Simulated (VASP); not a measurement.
# Ti3InC (Pm-3m) in VASP: further runs

One crystal, Ti3InC, is run at these levels: PBEsol; tasks: single point.

Everything below comes from runs of VASP 6.6.1. Logs are shortened: lines on timing, memory, paths and dates and some standing lists are left out, and cuts for length are marked.

**1. The crystal as given**

The structure is cubic, space group Pm-3m (No. 221). The conventional cell has a = 4.236 Å, b = 4.236 Å, c = 4.236 Å, α = 90.00°, β = 90.00°, γ = 90.00°. Around Ti (site symmetry 4/mmm) lie 2 C at 2.12 Å. Around In (site symmetry m-3m) lie 12 Ti at 2.99 Å. C (site symmetry m-3m) has 6 Ti at 2.12 Å as nearest neighbours.

The cell comes from a database or a generator and needn't be the stable form of this composition.

**2. Single point, PBEsol**

INCAR reads:

```
SYSTEM = Ti3InC
ALGO     = Normal         ! electronic algorithm
EDIFF    = 1E-6           ! SCF threshold, eV
ENCUT    = 520            ! plane-wave cutoff, eV
GGA      = PS             ! functional
ISIF     = 2              ! what is computed and relaxed
ISMEAR   = 1              ! smearing method
LASPH    = .True.         ! aspherical terms in the spheres
LCHARG   = .False.        ! write CHGCAR
LREAL    = .False.        ! projectors in reciprocal space
LWAVE    = .False.        ! write WAVECAR
NBANDS   = 34             ! bands
NELM     = 80             ! most SCF steps
PREC     = Accurate       ! precision mode
SIGMA    = 0.25           ! smearing width, eV
```

KPOINTS reads:

```
k-points
0
Gamma
  6 6 6
  0 0 0
```

POSCAR reads:

```
Ti3InC
1.0
    4.2355610000      0.0000000000      0.0000000000
    0.0000000000      4.2355610000      0.0000000000
    0.0000000000      0.0000000000      4.2355610000
Ti In C
3 1 1
Direct
    0.5000000000      0.5000000000      0.0000000000
    0.5000000000      0.0000000000      0.5000000000
    0.0000000000      0.5000000000      0.5000000000
    0.0000000000      0.0000000000      0.0000000000
    0.5000000000      0.5000000000      0.5000000000
```

Potentials or basis: VASP PAW PBE potentials, release 64 (Ti_sv, In_d, C).

Run with:

```
$ cat potpaw_PBE.64/Ti_sv/POTCAR potpaw_PBE.64/In_d/POTCAR potpaw_PBE.64/C/POTCAR > POTCAR
$ mpirun -np 1 vasp_std > vasp.out
```

OUTCAR:

```text
SYSTEM = Ti3InC
   EDIFF = 1E-6
   ENCUT = 520
   GGA = PS
   ISIF = 2
   ISMEAR = 1
   LASPH = .True.
   LREAL = .False.
   NELM = 80
   PREC = Accurate

 ion  position               nearest neighbor table
   1  0.500  0.500  0.000-   5 2.12   5 2.12   4 2.99   4 2.99   4 2.99   4 2.99
   2  0.500  0.000  0.500-   5 2.12   5 2.12   4 2.99   4 2.99   4 2.99   4 2.99
   3  0.000  0.500  0.500-   5 2.12   5 2.12   4 2.99   4 2.99   4 2.99   4 2.99
   4  0.000  0.000  0.000-   1 2.99   2 2.99   3 2.99   2 2.99   3 2.99   1 2.99   3 2.99   3 2.99
                             1 2.99   2 2.99   2 2.99   1 2.99
   5  0.500  0.500  0.500-   1 2.12   2 2.12   3 2.12   1 2.12   2 2.12   3 2.12

  LATTYP: Found a simple cubic cell.
 ALAT       =     4.2355610000

  Lattice vectors:

 A1 = (   4.2355610000,   0.0000000000,   0.0000000000)
 A2 = (   0.0000000000,   4.2355610000,   0.0000000000)
 A3 = (   0.0000000000,   0.0000000000,   4.2355610000)

Analysis of symmetry for initial positions (statically):
=====================================================================
 Subroutine PRICEL returns:
 Original cell was already a primitive cell.

 Routine SETGRP: Setting up the symmetry group for a
 simple cubic supercell.

 Subroutine GETGRP returns: Found 48 space group operations
[... 9 lines left out ...]

 Routine SETGRP: Setting up the symmetry group for a
 simple cubic supercell.

 Subroutine GETGRP returns: Found 48 space group operations
[... 11 lines left out ...]
                                     Primitive cell

  volume of cell :      75.9859

  direct lattice vectors                    reciprocal lattice vectors
     4.235561000  0.000000000  0.000000000     0.236096234  0.000000000  0.000000000
     0.000000000  4.235561000  0.000000000     0.000000000  0.236096234  0.000000000
     0.000000000  0.000000000  4.235561000     0.000000000  0.000000000  0.236096234

  length of vectors
     4.235561000  4.235561000  4.235561000     0.236096234  0.236096234  0.236096234

  position of ions in fractional coordinates (direct lattice)
     0.500000000  0.500000000  0.000000000
     0.500000000  0.000000000  0.500000000
     0.000000000  0.500000000  0.500000000
     0.000000000  0.000000000  0.000000000
     0.500000000  0.500000000  0.500000000

  ion indices of the primitive-cell ions
   primitive index   ion index
                 1           1
                 2           2
                 3           3
                 4           4
                 5           5

----------------------------------------------------------------------------------------

 KPOINTS: k-points

Automatic generation of k-mesh.
 Grid dimensions read from file:
 generate k-points for:    6    6    6

 Generating k-lattice:

  Cartesian coordinates                     Fractional coordinates (reciprocal lattice)
     0.039349372  0.000000000  0.000000000     0.166666667  0.000000000  0.000000000
     0.000000000  0.039349372  0.000000000     0.000000000  0.166666667  0.000000000
     0.000000000  0.000000000  0.039349372     0.000000000  0.000000000  0.166666667

  Length of vectors
     0.039349372  0.039349372  0.039349372

  Shift w.r.t. Gamma in fractional coordinates (k-lattice)
     0.000000000  0.000000000  0.000000000

 Subroutine IBZKPT returns following result:
 ===========================================

 Found     20 irreducible k-points:

 Following reciprocal coordinates:
            Coordinates               Weight
  0.000000  0.000000  0.000000      1.000000
  0.166667  0.000000  0.000000      6.000000
  0.333333  0.000000  0.000000      6.000000
  0.500000  0.000000  0.000000      3.000000
  0.166667  0.166667  0.000000     12.000000
  0.333333  0.166667  0.000000     24.000000
[... 12 lines left out ...]
  0.500000  0.500000  0.333333      6.000000
  0.500000  0.500000  0.500000      1.000000
   k-points           NKPTS =     20   k-points in BZ     NKDIM =     20   number of bands    NBANDS=     34
   number of dos      NEDOS =    301   number of ions     NIONS =      5
   total plane-waves  NPLWV =  32768
   dimension x,y,z NGX =    32 NGY =   32 NGZ =   32
   dimension x,y,z NGXF=    64 NGYF=   64 NGZF=   64
   ions per type =               3   1   1
   NGX,Y,Z   is equivalent  to a cutoff of  12.56, 12.56, 12.56 a.u.
   NGXF,Y,Z  is equivalent  to a cutoff of  25.12, 25.12, 25.12 a.u.
 SYSTEM =  Ti3InC
   PREC   = accura    normal or accurate (medium, high low for compatibility)
   ISTART =      0    job   : 0-new  1-cont  2-samecut
   ICHARG =      2    charge: 1-file 2-atom 10-const
   ISPIN  =      1    spin polarized calculation?
   LNONCOLLINEAR =      F non collinear calculations
   LSORBIT =      F    spin-orbit coupling
   LASPH  =      T    aspherical Exc in radial PAW
   ENCUT  =  520.0 eV  38.22 Ry    6.18 a.u.   7.88  7.88  7.88*2*pi/ulx,y,z
   NELM   =     80;   NELMIN=  2; NELMDL= -5     # of ELM steps
   EDIFF  = 0.1E-05   stopping-criterion for ELM
   LREAL  =      F    real-space projection
   EDIFFG = 0.1E-04   stopping-criterion for IOM
   NSW    =      0    number of steps for IOM
   IBRION =     -1    ionic relax: 0-MD 1-quasi-New 2-CG
   NFREE  =      0    steps in history (QN), initial steepest desc. (CG)
   ISIF   =      2    stress and relaxation
   ISYM   =      2    0-nonsym 1-usesym 2-fastsym
   POTIM  = 0.5000    time-step for ionic-motion
   TEBEG  =    0.0;   TEEND  =   0.0 temperature during run
   PSTRESS=    0.0 pullay stress
   NELECT =      53.0000    total number of electrons
   NUPDOWN=      -1.0000    fix difference up-down
   EMIN   =  10.00;   EMAX   =-10.00  energy-range for DOS
   EFERMI =   0.00;   METHOD = LEGACY
   ISMEAR =     1;   SIGMA  =   0.25  broadening in eV -4-tet -1-fermi 0-gaus
   EFERMI_NEDOS =   21; number of points for ismear=-14 and -15
   IALGO  =     38    algorithm
   IMIX   =      4    mixing-type and parameters
     AMIX     =   0.40;   BMIX     =  1.00
     AMIX_MAG =   1.60;   BMIX_MAG =  1.00
  volume/ion in A,a.u.               =      15.20       102.56
  Fermi-wavevector in a.u.,A,eV,Ry     =   1.451853  2.743604 28.679392  2.107876
  Thomas-Fermi vector in A             =   2.569302
   LORBIT       =      0    0 simple, 1 ext, 2 COOP (PROOUT), +10 PAW based schemes
   GGA     = PS    functional components
   LHFCALC =     F    Hartree Fock is set to
   AEXX    =    0.0000 exact exchange contribution
   IVDW    =     0    specifies the selected vdW correction
   LEPSILON=     F    determine dielectric tensor
   LRPA    =     F    only Hartree local field effects (RPA)
 non-spin polarized calculation
 Methfessel and Paxton  Order N= 1 SIGMA  =   0.25
  energy-cutoff  :      520.00
  volume of cell :       75.99
 maximum number of plane-waves:      2103
 NGX is ok and might be reduce to    32
   NGX = 15   NGY = 15   NGZ = 15

 number of electron      53.0000003 magnetization

 Free energy of the ion-electron system (eV)
  ---------------------------------------------------
  ext. energy  EPLUGINS =         0.00000000
  ---------------------------------------------------
  free energy    TOTEN  =       -40.73230135 eV

  energy without entropy =      -40.73571141  energy(sigma->0) =      -40.73343804

 E-fermi :   9.1789     XC(G=0): -11.9102

 val. band max:        9.1669646731   @ k =   0.5000   0.3333   0.1667
 cond. band min:       9.1907120402   @ k =   0.3333   0.3333   0.3333
 fundamental gap:      0.0237473671
 Fermi energy:         9.1789313367

 k-point     1 :       0.0000    0.0000    0.0000
  band No.  band energies     occupation
      1     -47.6253      2.00000
      2     -47.5318      2.00000
      3     -47.5318      2.00000
      4     -24.1427      2.00000
      5     -24.1427      2.00000
      6     -24.1427      2.00000
[... 26 lines left out ...]
     33      11.6217     -0.00000
     34      11.6217     -0.00000

 k-point     2 :       0.1667    0.0000    0.0000
  band No.  band energies     occupation
      1     -47.6197      2.00000
      2     -47.5373      2.00000
      3     -47.5317      2.00000
      4     -24.1287      2.00000
      5     -24.1287      2.00000
      6     -24.1219      2.00000
[... 26 lines left out ...]
     33      11.9351     -0.00000
     34      12.2192     -0.00000

 k-point     3 :       0.3333    0.0000    0.0000
  band No.  band energies     occupation
      1     -47.6054      2.00000
      2     -47.5516      2.00000
      3     -47.5316      2.00000
      4     -24.0949      2.00000
      5     -24.0949      2.00000
      6     -24.0663      2.00000
[... 26 lines left out ...]
     33      11.3751     -0.00000
     34      12.2439     -0.00000

 k-point     4 :       0.5000    0.0000    0.0000
  band No.  band energies     occupation
      1     -47.5940      2.00000
      2     -47.5630      2.00000
      3     -47.5316      2.00000
      4     -24.0719      2.00000
      5     -24.0719      2.00000
      6     -24.0175      2.00000
[... 26 lines left out ...]
     33      11.2833     -0.00000
     34      12.2108     -0.00000

 k-point     5 :       0.1667    0.1667    0.0000
  band No.  band energies     occupation
      1     -47.6145      2.00000
      2     -47.5395      2.00000
      3     -47.5346      2.00000
      4     -24.1385      2.00000
      5     -24.1145      2.00000
      6     -24.0844      2.00000
[... 473 lines left out ...]
 k-point    18 :       0.5000    0.3333    0.3333
  band No.  band energies     occupation
      1     -47.5704      2.00000
      2     -47.5626      2.00000
      3     -47.5547      2.00000
      4     -24.2230      2.00000
      5     -24.1171      2.00000
      6     -24.1082      2.00000
[... 26 lines left out ...]
     33      10.9892     -0.00000
     34      12.0456     -0.00000

 k-point    19 :       0.5000    0.5000    0.3333
  band No.  band energies     occupation
      1     -47.5625      2.00000
      2     -47.5625      2.00000
      3     -47.5625      2.00000
      4     -24.2498      2.00000
      5     -24.1333      2.00000
      6     -24.1121      2.00000
[... 26 lines left out ...]
     33      10.9962     -0.00000
     34      11.9114     -0.00000

 k-point    20 :       0.5000    0.5000    0.5000
  band No.  band energies     occupation
      1     -47.5624      2.00000
      2     -47.5624      2.00000
      3     -47.5624      2.00000
      4     -24.2831      2.00000
      5     -24.1326      2.00000
      6     -24.1326      2.00000
[... 26 lines left out ...]
     33      10.9826     -0.00000
     34      12.1048     -0.00000

------------------------ aborting loop because EDIFF is reached ----------------------------------------

  FORCE on cell =-STRESS in cart. coord.  units (eV):
  Direction    XX          YY          ZZ          XY          YZ          ZX
  --------------------------------------------------------------------------------------
  -------------------------------------------------------------------------------------
  Total       -1.8387596     -1.8387596     -1.8387596      0.0000000      0.0000000      0.0000000
  in kB      -38.7706168    -38.7706168    -38.7706168      0.0000000      0.0000000      0.0000000
  external PRESSURE =     -38.7706168 kB  Pullay stress =       0.0000000 kB

 VOLUME and BASIS-vectors are now :
 -----------------------------------------------------------------------------
  energy-cutoff  :      520.00
  volume of cell :       75.99
      direct lattice vectors                 reciprocal lattice vectors
     4.235561000  0.000000000  0.000000000     0.236096234  0.000000000  0.000000000
     0.000000000  4.235561000  0.000000000     0.000000000  0.236096234  0.000000000
     0.000000000  0.000000000  4.235561000     0.000000000  0.000000000  0.236096234

 POSITION                                       TOTAL-FORCE (eV/Angst)
 -----------------------------------------------------------------------------------
      2.11778      2.11778      0.00000         0.000000      0.000000      0.000000
      2.11778      0.00000      2.11778         0.000000      0.000000      0.000000
      0.00000      2.11778      2.11778         0.000000      0.000000      0.000000
      0.00000      0.00000      0.00000         0.000000      0.000000      0.000000
      2.11778      2.11778      2.11778         0.000000      0.000000      0.000000
 -----------------------------------------------------------------------------------
    total drift:                                0.000000     -0.000000     -0.000000

  FREE ENERGIE OF THE ION-ELECTRON SYSTEM (eV)
  ---------------------------------------------------
  free  energy   TOTEN  =       -40.7323013495 eV

  energy  without entropy=      -40.7357114098  energy(sigma->0) =      -40.73343804
```

Run time: 35 s. Hardware: 1 thread of Intel Xeon Platinum 8375C at 2.90GHz (Ice Lake), shared host; peak memory 0.2 GiB.

Results:

```
Free energy            : -40.7323 eV
Pressure               : -3.9 GPa
Band gap on the k mesh : none (metal or under the smearing width)
```

Levels at points of the mesh, in eV from the Fermi level:
```tsv
k point	band 25	band 26	band 27	band 28	band 29	band 30
(0.00, 0.00, 0.00)	-1.34	-1.34	-1.34	1.40	1.40	1.40
(0.50, 0.00, 0.00)	-1.58	-1.06	-0.31	0.49	0.91	1.33
(0.50, 0.50, 0.00)	-1.63	0.19	0.19	0.30	0.30	1.17
(0.50, 0.50, 0.50)	-1.68	0.31	0.31	0.31	0.34	0.34
```

Caveat: the PAW data sets were made with another functional, which shifts forces and pressure a little.

**3. Single point, PBEsol**

INCAR reads:

```
ALGO = Normal ; EDIFF = 1E-6
ENCUT = 520 ; GGA = PS
ISIF = 2 ; ISMEAR = 1
LASPH = T ; LCHARG = F
LREAL = F ; LWAVE = F
NBANDS = 34 ; NELM = 60
PREC = Accurate ; SIGMA = 0.15
```

KPOINTS reads:

```
k-points
0
Gamma
  6 6 6
```

POSCAR is that of step 2.

Potentials or basis: VASP PAW PBE potentials, release 64 (Ti_sv, In_d, C).

Run with:

```
$ cat potpaw_PBE.64/Ti_sv/POTCAR potpaw_PBE.64/In_d/POTCAR potpaw_PBE.64/C/POTCAR > POTCAR
$ mpirun -np 1 vasp_std > vasp.out
```

Wall time 33 s (1 thread of Intel Xeon Platinum 8375C at 2.90GHz (Ice Lake), shared host); peak memory 0.2 GiB.

The run converged. Its results:

| Quantity | Value |
| --- | --- |
| Free energy | -40.7335 eV |
| Pressure | -3.9 GPa |
| Band gap on the k mesh | none (metal or under the smearing width) |

Levels at points of the mesh, in eV from the Fermi level:
| k point | band 23 | band 24 | band 25 | band 26 | band 27 | band 28 | band 29 | band 30 | band 31 | band 32 |
| --- | --- | --- | --- | --- | --- | --- | --- | --- | --- | --- |
| (0.00, 0.00, 0.00) | -1.44 | -1.44 | -1.33 | -1.33 | -1.33 | 1.41 | 1.41 | 1.41 | 2.01 | 2.01 |
| (0.50, 0.00, 0.00) | -2.55 | -1.57 | -1.57 | -1.06 | -0.30 | 0.49 | 0.91 | 1.33 | 1.33 | 1.54 |
| (0.50, 0.50, 0.00) | -2.34 | -2.34 | -1.63 | 0.20 | 0.20 | 0.31 | 0.31 | 1.17 | 1.21 | 1.81 |
| (0.50, 0.50, 0.50) | -1.68 | -1.68 | -1.68 | 0.31 | 0.31 | 0.31 | 0.35 | 0.35 | 0.35 | 1.81 |

Caveat: the PAW data sets were made with another functional, which shifts forces and pressure a little.

**4. Single point, PBEsol**

INCAR reads:

```
SYSTEM = Ti3InC
PREC = Accurate ; ENCUT = 520
EDIFF = 1E-6 ; ISMEAR = 1
SIGMA = 0.1 ; LREAL = .FALSE.
LASPH = .TRUE. ; NELM = 100
ALGO = Normal ; ISIF = 2
LWAVE = .FALSE. ; LCHARG = .FALSE.
GGA = PS ; NBANDS = 34
```

KPOINTS reads:

```
regular mesh
0
G
  6 6 6
  0 0 0
```

POSCAR is that of step 3.

Run with:

```
$ cat potpaw_PBE.64/Ti_sv/POTCAR potpaw_PBE.64/In_d/POTCAR potpaw_PBE.64/C/POTCAR > POTCAR
$ mpirun -np 1 vasp_std > vasp.out
```

Run time: 37 s. Hardware: 1 thread of Intel Xeon Platinum 8375C at 2.90GHz (Ice Lake), shared host; peak memory 0.2 GiB.

The run converged. Its results:

```
Free energy            : -40.7337 eV
Pressure               : -3.9 GPa
Band gap on the k mesh : none (metal or under the smearing width)
```

Levels at points of the mesh, in eV from the Fermi level:
| k point | band 24 | band 25 | band 26 | band 27 | band 28 | band 29 | band 30 | band 31 |
| --- | --- | --- | --- | --- | --- | --- | --- | --- |
| (0.00, 0.00, 0.00) | -1.45 | -1.34 | -1.34 | -1.34 | 1.39 | 1.39 | 1.39 | 2.00 |
| (0.50, 0.00, 0.00) | -1.58 | -1.58 | -1.07 | -0.31 | 0.48 | 0.90 | 1.32 | 1.32 |
| (0.50, 0.50, 0.00) | -2.35 | -1.64 | 0.19 | 0.19 | 0.30 | 0.30 | 1.16 | 1.21 |
| (0.50, 0.50, 0.50) | -1.69 | -1.69 | 0.30 | 0.30 | 0.30 | 0.34 | 0.34 | 0.34 |

Caveat: the PAW data sets were made with another functional, which shifts forces and pressure a little.

**5. The runs side by side**

| smearing | gap on the mesh (eV) | pressure (GPa) |
| --- | --- | --- |
| methfessel-paxton 0.25 eV | none | -3.9 |
| methfessel-paxton 0.15 eV | none | -3.9 |
| methfessel-paxton 0.1 eV | none | -3.9 |

Alike in all rows: task single point; level PBEsol; potentials or basis VASP PAW PBE potentials, release 64 (Ti_sv, In_d, C); no spin polarisation; cell as given; k mesh 6 × 6 × 6; cutoff (eV) 520.

Every run on the cell as given and a fine mesh finds a metal.

Caveats: the PAW data sets were made with another functional, which shifts forces and pressure a little.

Absolute energies hang on the potentials; compare differences alone.
